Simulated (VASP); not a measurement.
**Lattice of SnAs, functional by functional**

How much does the relaxed cell of SnAs depend on the functional? The starting structure is a computed structure from the Materials Project. The first relaxation on each setting starts from this cell expanded by 3 % in volume.

Program: VASP 6.6.1. Level of theory: Kohn-Sham DFT with plane waves and PAW; PBEsol, LDA, PBE, PBEsol + D3(BJ), r2SCAN, r2SCAN + rVV10, rev-vdW-DF2 and PBEsol + D4. Results are calculated unless marked as measured.

**1. Set-up**

It takes space group Fm-3m (No. 225, cubic). Conventional cell: a = 5.754 Å, b = 5.754 Å, c = 5.754 Å, α = 90.00°, β = 90.00°, γ = 90.00°. Nearest to Sn lie 6 As at 2.88 Å. As has 6 Sn at 2.88 Å nearest. Farther neighbours are not listed.

Structure file:

```
Sn As
1.0
     0.00000    2.87687    2.87687
     2.87687    0.00000    2.87687
     2.87687    2.87687    0.00000
Sn As
1 1
Direct
  0.50000 0.50000 0.50000
  0.00000 0.00000 0.00000
```

**2. Relaxation with PBEsol**

PBEsol restores the gradient expansion of exchange and is tuned for the cells of solids. This run starts from the cell of an earlier relaxation, which isn't shown; the restart sets up the plane waves anew.

INCAR reads:

```
SYSTEM = SnAs
PREC = Accurate
ENCUT = 450
EDIFF = 1E-06
NELM = 100
ISMEAR = 1
SIGMA = 0.15
LREAL = .FALSE.
ALGO = Normal
GGA = PS
NBANDS = 15
LORBIT = 11
LWAVE = .FALSE.
LCHARG = .FALSE.
KPAR = 4
IBRION = 2
NSW = 50
ISIF = 3
EDIFFG = -0.004
```

POSCAR reads:

```
SnAs
1.0
    0.0000000000      2.8580186608      2.8580186608
    2.8580186608      0.0000000000      2.8580186608
    2.8580186608      2.8580186608      0.0000000000
Sn As
1 1
Direct
    0.5000000000      0.5000000000      0.5000000000
    0.0000000000      0.0000000000      0.0000000000
```

KPOINTS reads:

```
Automatic mesh
0
Gamma
14 14 14
0 0 0
```

Potentials, in the order of the species: Sn_d and As (PBE family, release 64).

On the command line:

```console
> mpirun -np 4 vasp_std
```

Log:

```text
[banner, memory and clock lines left out]
running    4 mpi-ranks, on    1 nodes
 distrk:  each k-point on    1 cores,    4 groups
 distr:  one band on    1 cores,    1 groups

 POSCAR found type information on POSCAR SnAs
 POSCAR found :  2 types and       2 ions
|                                                                             |
|               ----> ADVICE to this user running VASP <----                  |
|                                                                             |
|     You enforced a specific xc type in the INCAR file but a different       |
|     [... a line on the potential file left out ...]
|     I HOPE YOU KNOW WHAT YOU ARE DOING!                                     |
|                                                                             |

 LDA part: xc-table for (Slater+PW92), standard interpolation
 POSCAR, INCAR and KPOINTS ok, starting setup
 FFT: planning ... GRIDC
 FFT: planning ... GRID_SOFT
 FFT: planning ... GRID
 WAVECAR not read
 entering main loop
       N       E                     dE             d eps       ncg     rms          rms(c)
DAV:   1     0.101149886752E+03    0.10115E+03   -0.90116E+03  3190   0.149E+03
DAV:   2    -0.186385858193E+01   -0.10301E+03   -0.10048E+03  3365   0.342E+02
DAV:   3    -0.949999072074E+01   -0.76361E+01   -0.75779E+01  4030   0.805E+01
DAV:   4    -0.965351814688E+01   -0.15353E+00   -0.15350E+00  3568   0.126E+01
DAV:   5    -0.965784408137E+01   -0.43259E-02   -0.43259E-02  4311   0.208E+00    0.274E+00
DAV:   6    -0.955735539632E+01    0.10049E+00   -0.18873E-01  4721   0.479E+00    0.161E+00
DAV:   7    -0.954856652839E+01    0.87889E-02   -0.46367E-02  4199   0.179E+00    0.525E-01
DAV:   8    -0.954757482153E+01    0.99171E-03   -0.40650E-03  3967   0.721E-01    0.670E-02
DAV:   9    -0.954756990910E+01    0.49124E-05   -0.32993E-04  4193   0.212E-01    0.571E-02
DAV:  10    -0.954756990534E+01    0.37626E-08   -0.27391E-05  3817   0.373E-02    0.317E-02
DAV:  11    -0.954756766708E+01    0.22383E-05   -0.87716E-06  4699   0.309E-02    0.443E-03
DAV:  12    -0.954756737194E+01    0.29514E-06   -0.85532E-07  2242   0.975E-03
   1 F= -.95475674E+01 E0= -.95479771E+01  d E =-.954757E+01
 curvature:   0.00 expect dE= 0.000E+00 dE for cont linesearch  0.000E+00
 trial: gam= 0.00000 g(F)=  0.278E-58 g(S)=  0.189E-05 ort = 0.000E+00 (trialstep = 0.100E+01)
 search vector abs. value=  0.189E-05
 reached required accuracy - stopping structural energy minimisation
```

The job ended after 31 s (4 MPI ranks of AMD EPYC 7R43, shared host; peak memory 0.64 GiB; 2 min of CPU time).

Lines that name or quote the potential files are left out of all logs, and their timing lines are given in words.

From OUTCAR (step 2):

```text
ion  position               nearest neighbor table
   1  0.500  0.500  0.500-   2 2.86   2 2.86   2 2.86   2 2.86   2 2.86   2 2.86
   2  0.000  0.000  0.000-   1 2.86   1 2.86   1 2.86   1 2.86   1 2.86   1 2.86

  LATTYP: Found a face centered cubic cell.
 ALAT       =     5.7160373216

 Subroutine GETGRP returns: Found 48 space group operations
 (whereof 48 operations were pure point group operations)

The static configuration has the point symmetry O_h .

 Found    104 irreducible k-points:

   k-points           NKPTS =    104   k-points in BZ     NKDIM =    104   number of bands    NBANDS=     15

   dimension x,y,z NGX =    28 NGY =   28 NGZ =   28
   dimension x,y,z NGXF=    56 NGYF=   56 NGZF=   56

   ENCUT  =  450.0 eV  33.07 Ry    5.75 a.u.   6.99  6.99  6.99*2*pi/ulx,y,z

   NELECT =      19.0000    total number of electrons

 k-points in reciprocal lattice and weights: Automatic mesh
   0.00000000  0.00000000  0.00000000       0.000
   0.07142857  0.00000000  0.00000000       0.003
   0.14285714  0.00000000  0.00000000       0.003
   0.21428571  0.00000000  0.00000000       0.003
   0.28571429  0.00000000  0.00000000       0.003
   0.35714286  0.00000000  0.00000000       0.003
   0.42857143  0.00000000  0.00000000       0.003
   0.50000000  0.00000000  0.00000000       0.001
   0.07142857  0.07142857  0.00000000       0.002
[...]
-0.28571429  0.42857143  0.21428571       0.009
  -0.28571429  0.50000000  0.21428571       0.004

 average (electrostatic) potential at core
       1 -99.9025       2 -47.4497

 E-fermi :   6.9215

 k-point     1 :       0.0000    0.0000    0.0000
  band No.  band energies     occupation
    ...
      6      -6.2603      2.00000
      7       4.3093      2.00000
      8       5.8681      2.00000
      9       5.8681      2.00000
     10       5.8681      2.00000
     11      12.4449      0.00000
     12      12.4449      0.00000
     13      12.4449      0.00000
     14      12.9585      0.00000
     15      12.9585      0.00000

 k-point     2 :       0.0714    0.0000    0.0000
  band No.  band energies     occupation
    ...
      6      -6.1987      2.00000
      7       3.7383      2.00000
      8       5.8743      2.00000
      9       5.8743      2.00000
     10       6.3193      2.00000
     11      11.9983      0.00000
     12      12.0200      0.00000
     13      12.0200      0.00000
     14      12.9830      0.00000
     15      13.1248      0.00000

 k-point     3 :       0.1429    0.0000    0.0000
  band No.  band energies     occupation
    ...
      5     -14.4767      2.00000
      6      -6.0155      2.00000
      7       2.7075      2.00000
      8       5.8976      2.00000
      9       5.8976      2.00000
     10       6.9775      0.41432
     11      11.2035      0.00000
     12      11.2035      0.00000
     13      11.2959      0.00000
     14      12.9765      0.00000
    ...

  Total       -0.0051052     -0.0051052     -0.0051052      0.0000000     -0.0000000      0.0000000
  in kB       -0.1751861     -0.1751861     -0.1751861      0.0000000     -0.0000000      0.0000000
  external PRESSURE =      -0.1751861 kB  Pullay stress =       0.0000000 kB

  energy-cutoff  :      450.00
  volume of cell :       46.69
      direct lattice vectors                 reciprocal lattice vectors
     0.000000000  2.858018661  2.858018661    -0.174946373  0.174946373  0.174946373
     2.858018661  0.000000000  2.858018661     0.174946373 -0.174946373  0.174946373
     2.858018661  2.858018661  0.000000000     0.174946373  0.174946373 -0.174946373

 POSITION                                       TOTAL-FORCE (eV/Angst)
 -----------------------------------------------------------------------------------
      2.85802      2.85802      2.85802         0.000000      0.000000      0.000000
      0.00000      0.00000      0.00000        -0.000000     -0.000000     -0.000000
 -----------------------------------------------------------------------------------
    total drift:                                0.000000      0.000000      0.000000

  FREE ENERGIE OF THE ION-ELECTRON SYSTEM (eV)
  ---------------------------------------------------
  free  energy   TOTEN  =        -9.5475673719 eV

  energy  without entropy=       -9.5487965887  energy(sigma->0) =       -9.54797711

 reached required accuracy - stopping structural energy minimisation

 total charge
# of ion       s       p       d       tot
------------------------------------------
    1        1.225   0.949  10.016  12.190
    2        1.268   1.440   0.034   2.742
--------------------------------------------------
tot          2.493   2.389  10.050  14.932

[... 3 further parts left out ...]
```

CONTCAR:

```
SnAs
   1.00000000000000
     0.0000000000000000    2.8580186608000000    2.8580186608000000
     2.8580186608000000    0.0000000000000000    2.8580186608000000
     2.8580186608000000    2.8580186608000000    0.0000000000000000
  Sn              As
     1     1
Direct
     0.5000000000000000    0.5000000000000000    0.5000000000000000
     0.0000000000000000    0.0000000000000000    0.0000000000000000
```

This run has no spin polarisation. Its electron count is odd, so without a moment it is a metal by construction. The PAW data sets were made with PBE, which is usual practice but a small mismatch for other functionals. The run keeps the 48 symmetry operations of its start, so it cannot find a distortion of lower symmetry.

With PBEsol the relaxed cell holds 23.345 Å³ an atom, -1.95 % against the starting cell, with a = 5.716 Å.

**3. Relaxation with LDA**

LDA, the lowest rung, knows the local density alone. This run starts from the cell of an earlier relaxation, which isn't shown; the restart sets up the plane waves anew.

INCAR, as its differences from that of step 2:

```diff
@@ -9,3 +9,3 @@
 ALGO = Normal
-GGA = PS
+GGA = CA
 NBANDS = 15
```

POSCAR reads:

```
SnAs
1.0
    0.0000000000      2.8372203917      2.8372203917
    2.8372203917      0.0000000000      2.8372203917
    2.8372203917      2.8372203917      0.0000000000
Sn As
1 1
Direct
    0.5000000000      0.5000000000      0.5000000000
    0.0000000000      0.0000000000      0.0000000000
```

KPOINTS is that of step 2.

Potentials, in the order of the species: Sn_d and As (LDA family, release 64).

On the command line:

```console
> mpirun -np 4 vasp_std
```

Log:

```text
[banner, memory and clock lines left out]
running    4 mpi-ranks, on    1 nodes
[...]
LDA part: xc-table for (Slater(with rela. corr.)+CA(PZ))
 , standard interpolation
 POSCAR, INCAR and KPOINTS ok, starting setup
[...]
entering main loop
       N       E                     dE             d eps       ncg     rms          rms(c)
DAV:   1     0.103142614243E+03    0.10314E+03   -0.89694E+03  3190   0.149E+03
DAV:   2    -0.220163746665E+01   -0.10534E+03   -0.10290E+03  3372   0.346E+02
DAV:   3    -0.100243000194E+02   -0.78227E+01   -0.77520E+01  4002   0.815E+01
DAV:   4    -0.101871090261E+02   -0.16281E+00   -0.16276E+00  3575   0.131E+01
[...]
DAV:  10    -0.100684199918E+02   -0.80041E-06   -0.28270E-05  3764   0.384E-02    0.331E-02
DAV:  11    -0.100684186016E+02    0.13901E-05   -0.66289E-06  4403   0.242E-02    0.854E-03
DAV:  12    -0.100684186307E+02   -0.29090E-07   -0.11330E-06  2242   0.136E-02
   1 F= -.10068419E+02 E0= -.10068785E+02  d E =-.100684E+02
[...]
reached required accuracy - stopping structural energy minimisation
```

It took 30 s on 4 MPI ranks; peak memory 0.61 GiB.

OUTCAR, selected parts (step 3):

```text
  Total       -0.0059976     -0.0059976     -0.0059976     -0.0000000      0.0000000     -0.0000000
  in kB       -0.2103669     -0.2103669     -0.2103669     -0.0000000      0.0000000     -0.0000000
  external PRESSURE =      -0.2103669 kB  Pullay stress =       0.0000000 kB

 POSITION                                       TOTAL-FORCE (eV/Angst)
 -----------------------------------------------------------------------------------
      2.83722      2.83722      2.83722         0.000000      0.000000      0.000000
      0.00000      0.00000      0.00000        -0.000000     -0.000000      0.000000
 -----------------------------------------------------------------------------------
    total drift:                                0.000000      0.000000      0.000000

  FREE ENERGIE OF THE ION-ELECTRON SYSTEM (eV)
  ---------------------------------------------------
  free  energy   TOTEN  =       -10.0684186307 eV

  energy  without entropy=      -10.0695180234  energy(sigma->0) =      -10.06878509

[... 2 parts as in an earlier step ...]

[... 2 further parts left out ...]
[key lines of the parts left out:]
E-fermi :   7.1879
```

With LDA the relaxed cell holds 22.839 Å³ an atom, -4.08 % against the starting cell, with a = 5.674 Å. That is -2.17 % from PBEsol.

**4. Relaxation with PBE**

PBE, the usual starting point, adds the gradient of the density.

INCAR, as its differences from that of step 3:

```diff
@@ -9,3 +9,3 @@
 ALGO = Normal
-GGA = CA
+GGA = PE
 NBANDS = 15
```

POSCAR reads:

```
SnAs
1.0
    0.0000000000      2.9053566608      2.9053566608
    2.9053566608      0.0000000000      2.9053566608
    2.9053566608      2.9053566608      0.0000000000
Sn As
1 1
Direct
    0.5000000000      0.5000000000      0.5000000000
    0.0000000000      0.0000000000      0.0000000000
```

KPOINTS is that of step 3.

PAW data sets: Sn_d and As (PBE family, release 64).

On the command line:

```console
> mpirun -np 4 vasp_std
```

Log:

```text
[banner, memory and clock lines left out]
running    4 mpi-ranks, on    1 nodes
[...]
LDA part: xc-table for (Slater+PW92), standard interpolation
 POSCAR, INCAR and KPOINTS ok, starting setup
[...]
entering main loop
       N       E                     dE             d eps       ncg     rms          rms(c)
DAV:   1     0.103283963983E+03    0.10328E+03   -0.89401E+03  3183   0.146E+03
DAV:   2    -0.593195280154E+00   -0.10388E+03   -0.10104E+03  3316   0.344E+02
DAV:   3    -0.856348844605E+01   -0.79703E+01   -0.79157E+01  4023   0.823E+01
DAV:   4    -0.873496461566E+01   -0.17148E+00   -0.17143E+00  3498   0.132E+01
[...]
DAV:  10    -0.864240514183E+01   -0.22869E-05   -0.34773E-05  3645   0.429E-02    0.302E-02
DAV:  11    -0.864240597370E+01   -0.83186E-06   -0.13141E-05  4099   0.337E-02    0.772E-03
DAV:  12    -0.864240538003E+01    0.59366E-06   -0.22358E-06  3862   0.144E-02
   1 F= -.86424054E+01 E0= -.86429801E+01  d E =-.864241E+01
[...]
DAV:   4    -0.864243260548E+01    0.62317E-05   -0.45355E-05  3526   0.752E-02    0.840E-03
DAV:   5    -0.864243071614E+01    0.18893E-05   -0.35538E-06  3970   0.174E-02    0.195E-03
DAV:   6    -0.864243109297E+01   -0.37683E-06   -0.50363E-07  1910   0.114E-02
   2 F= -.86424311E+01 E0= -.86429933E+01  d E =-.257129E-04
 trial-energy change:   -0.000026  1 .order   -0.000043   -0.000198    0.000112
 step:   0.5564(harm=  0.6379)  dis= 0.00000  next Energy=    -8.642458 (dE=-0.521E-04)
[...]
N       E                     dE             d eps       ncg     rms          rms(c)
DAV:   1    -0.864289069037E+01   -0.45997E-03   -0.93634E-03  3918   0.161E+00    0.113E-01
DAV:   2    -0.864254931522E+01    0.34138E-03   -0.55252E-04  3904   0.417E-01    0.518E-02
DAV:   3    -0.864246023321E+01    0.89082E-04   -0.24460E-04  3955   0.257E-01    0.722E-03
DAV:   4    -0.864245657106E+01    0.36622E-05   -0.90712E-06  3589   0.339E-02    0.379E-03
DAV:   5    -0.864245426306E+01    0.23080E-05   -0.57309E-07  1889   0.771E-03    0.817E-04
DAV:   6    -0.864245394866E+01    0.31440E-06   -0.20238E-07  1728   0.667E-03
   3 F= -.86424539E+01 E0= -.86430217E+01  d E =-.485686E-04
[...]
reached required accuracy - stopping structural energy minimisation
```

Wall time 62 s (4 MPI ranks); peak memory 0.69 GiB.

From OUTCAR (step 4):

```text
  Total       -0.0007896     -0.0007896     -0.0007896      0.0000000     -0.0000000      0.0000000
  in kB       -0.0258470     -0.0258470     -0.0258470      0.0000000     -0.0000000      0.0000000
  external PRESSURE =      -0.0258470 kB  Pullay stress =       0.0000000 kB

 POSITION                                       TOTAL-FORCE (eV/Angst)
 -----------------------------------------------------------------------------------
      2.90332      2.90332      2.90332         0.000000      0.000000     -0.000000
      0.00000      0.00000      0.00000        -0.000000     -0.000000      0.000000
 -----------------------------------------------------------------------------------
    total drift:                                0.000000      0.000000      0.000000

  FREE ENERGIE OF THE ION-ELECTRON SYSTEM (eV)
  ---------------------------------------------------
  free  energy   TOTEN  =        -8.6424539487 eV

  energy  without entropy=       -8.6441570700  energy(sigma->0) =       -8.64302166

[... 2 parts as in an earlier step ...]

[... 2 further parts left out ...]
[key lines of the parts left out:]
E-fermi :   6.4870
```

With PBE the relaxed cell holds 24.473 Å³ an atom, +2.78 % against the starting cell, with a = 5.807 Å. That is +4.83 % from PBEsol.

**5. Relaxation with PBEsol + D3(BJ)**

D3 with Becke-Johnson damping keeps a finite attraction at short range. This run starts from the cell of an earlier relaxation, which isn't shown; the restart sets up the plane waves anew.

INCAR, as its differences from that of step 4:

```diff
@@ -9,3 +9,4 @@
 ALGO = Normal
-GGA = PE
+GGA = PS
+IVDW = 12
 NBANDS = 15
```

POSCAR reads:

```
SnAs
1.0
    0.0000000000      2.8224460654      2.8224460654
    2.8224460654      0.0000000000      2.8224460654
    2.8224460654      2.8224460654      0.0000000000
Sn As
1 1
Direct
    0.5000000000      0.5000000000      0.5000000000
    0.0000000000      0.0000000000      0.0000000000
```

KPOINTS is that of step 4.

On the command line:

```console
> mpirun -np 4 vasp_std
```

Log:

```text
[banner, memory and clock lines left out]
running    4 mpi-ranks, on    1 nodes
[...]
[... a notice as in an earlier step ...]

 LDA part: xc-table for (Slater+PW92), standard interpolation
 POSCAR, INCAR and KPOINTS ok, starting setup
[...]
entering main loop
       N       E                     dE             d eps       ncg     rms          rms(c)
DAV:   1     0.103715698457E+03    0.10372E+03   -0.90175E+03  3204   0.151E+03
DAV:   2    -0.157374043552E+01   -0.10529E+03   -0.10245E+03  3309   0.350E+02
DAV:   3    -0.947930068913E+01   -0.79056E+01   -0.78423E+01  3988   0.811E+01
DAV:   4    -0.964155310022E+01   -0.16225E+00   -0.16221E+00  3526   0.129E+01
[...]
DAV:  10    -0.953189469481E+01    0.35383E-06   -0.25884E-05  3809   0.368E-02    0.311E-02
DAV:  11    -0.953189244309E+01    0.22517E-05   -0.74306E-06  4530   0.291E-02    0.501E-03
DAV:  12    -0.953189212232E+01    0.32077E-06   -0.84890E-07  2165   0.107E-02
   1 F= -.10351821E+02 E0= -.10352162E+02  d E =-.103518E+02
[...]
reached required accuracy - stopping structural energy minimisation
```

Wall time 31 s (4 MPI ranks); peak memory 0.71 GiB; 2 min of CPU time.

From OUTCAR (step 5):

```text
 Edisp (eV)   -0.81993

  Total      -0.00631    -0.00631    -0.00631     0.00000     0.00000     0.00000
  in kB      -0.22500    -0.22500    -0.22500     0.00000     0.00000     0.00000
  external pressure =       -0.22 kB  Pullay stress =        0.00 kB

 POSITION                                       TOTAL-FORCE (eV/Angst)
 -----------------------------------------------------------------------------------
      2.82245      2.82245      2.82245         0.000000      0.000000      0.000000
      0.00000      0.00000      0.00000        -0.000000     -0.000000     -0.000000
 -----------------------------------------------------------------------------------
    total drift:                                0.000000      0.000000      0.000000

  FREE ENERGIE OF THE ION-ELECTRON SYSTEM (eV)
  ---------------------------------------------------
  free  energy   TOTEN  =       -10.3518213474 eV

  energy  without entropy=      -10.3528434647  energy(sigma->0) =      -10.35216205

[... 2 parts as in an earlier step ...]

[... 2 further parts left out ...]
[key lines of the parts left out:]
E-fermi :   7.4191
```

With PBEsol + D3(BJ) the relaxed cell holds 22.484 Å³ an atom, -5.57 % against the starting cell, with a = 5.645 Å. That is -3.69 % from PBEsol.

(Part 1 of 2 ends here.)

[Lines on the potential files, build, host, timing and source positions are cut from VASP's logs without a mark.]

[Logs are printed without paths, hosts, clocks, repeated set-up lines and the standing remarks that a program may print on its own settings, such as how far it seeks lower states.]

[Hosts, paths, dates, database ids (printed as entryN), source tags and the programs' standing remarks are cut or masked in the printed files.]
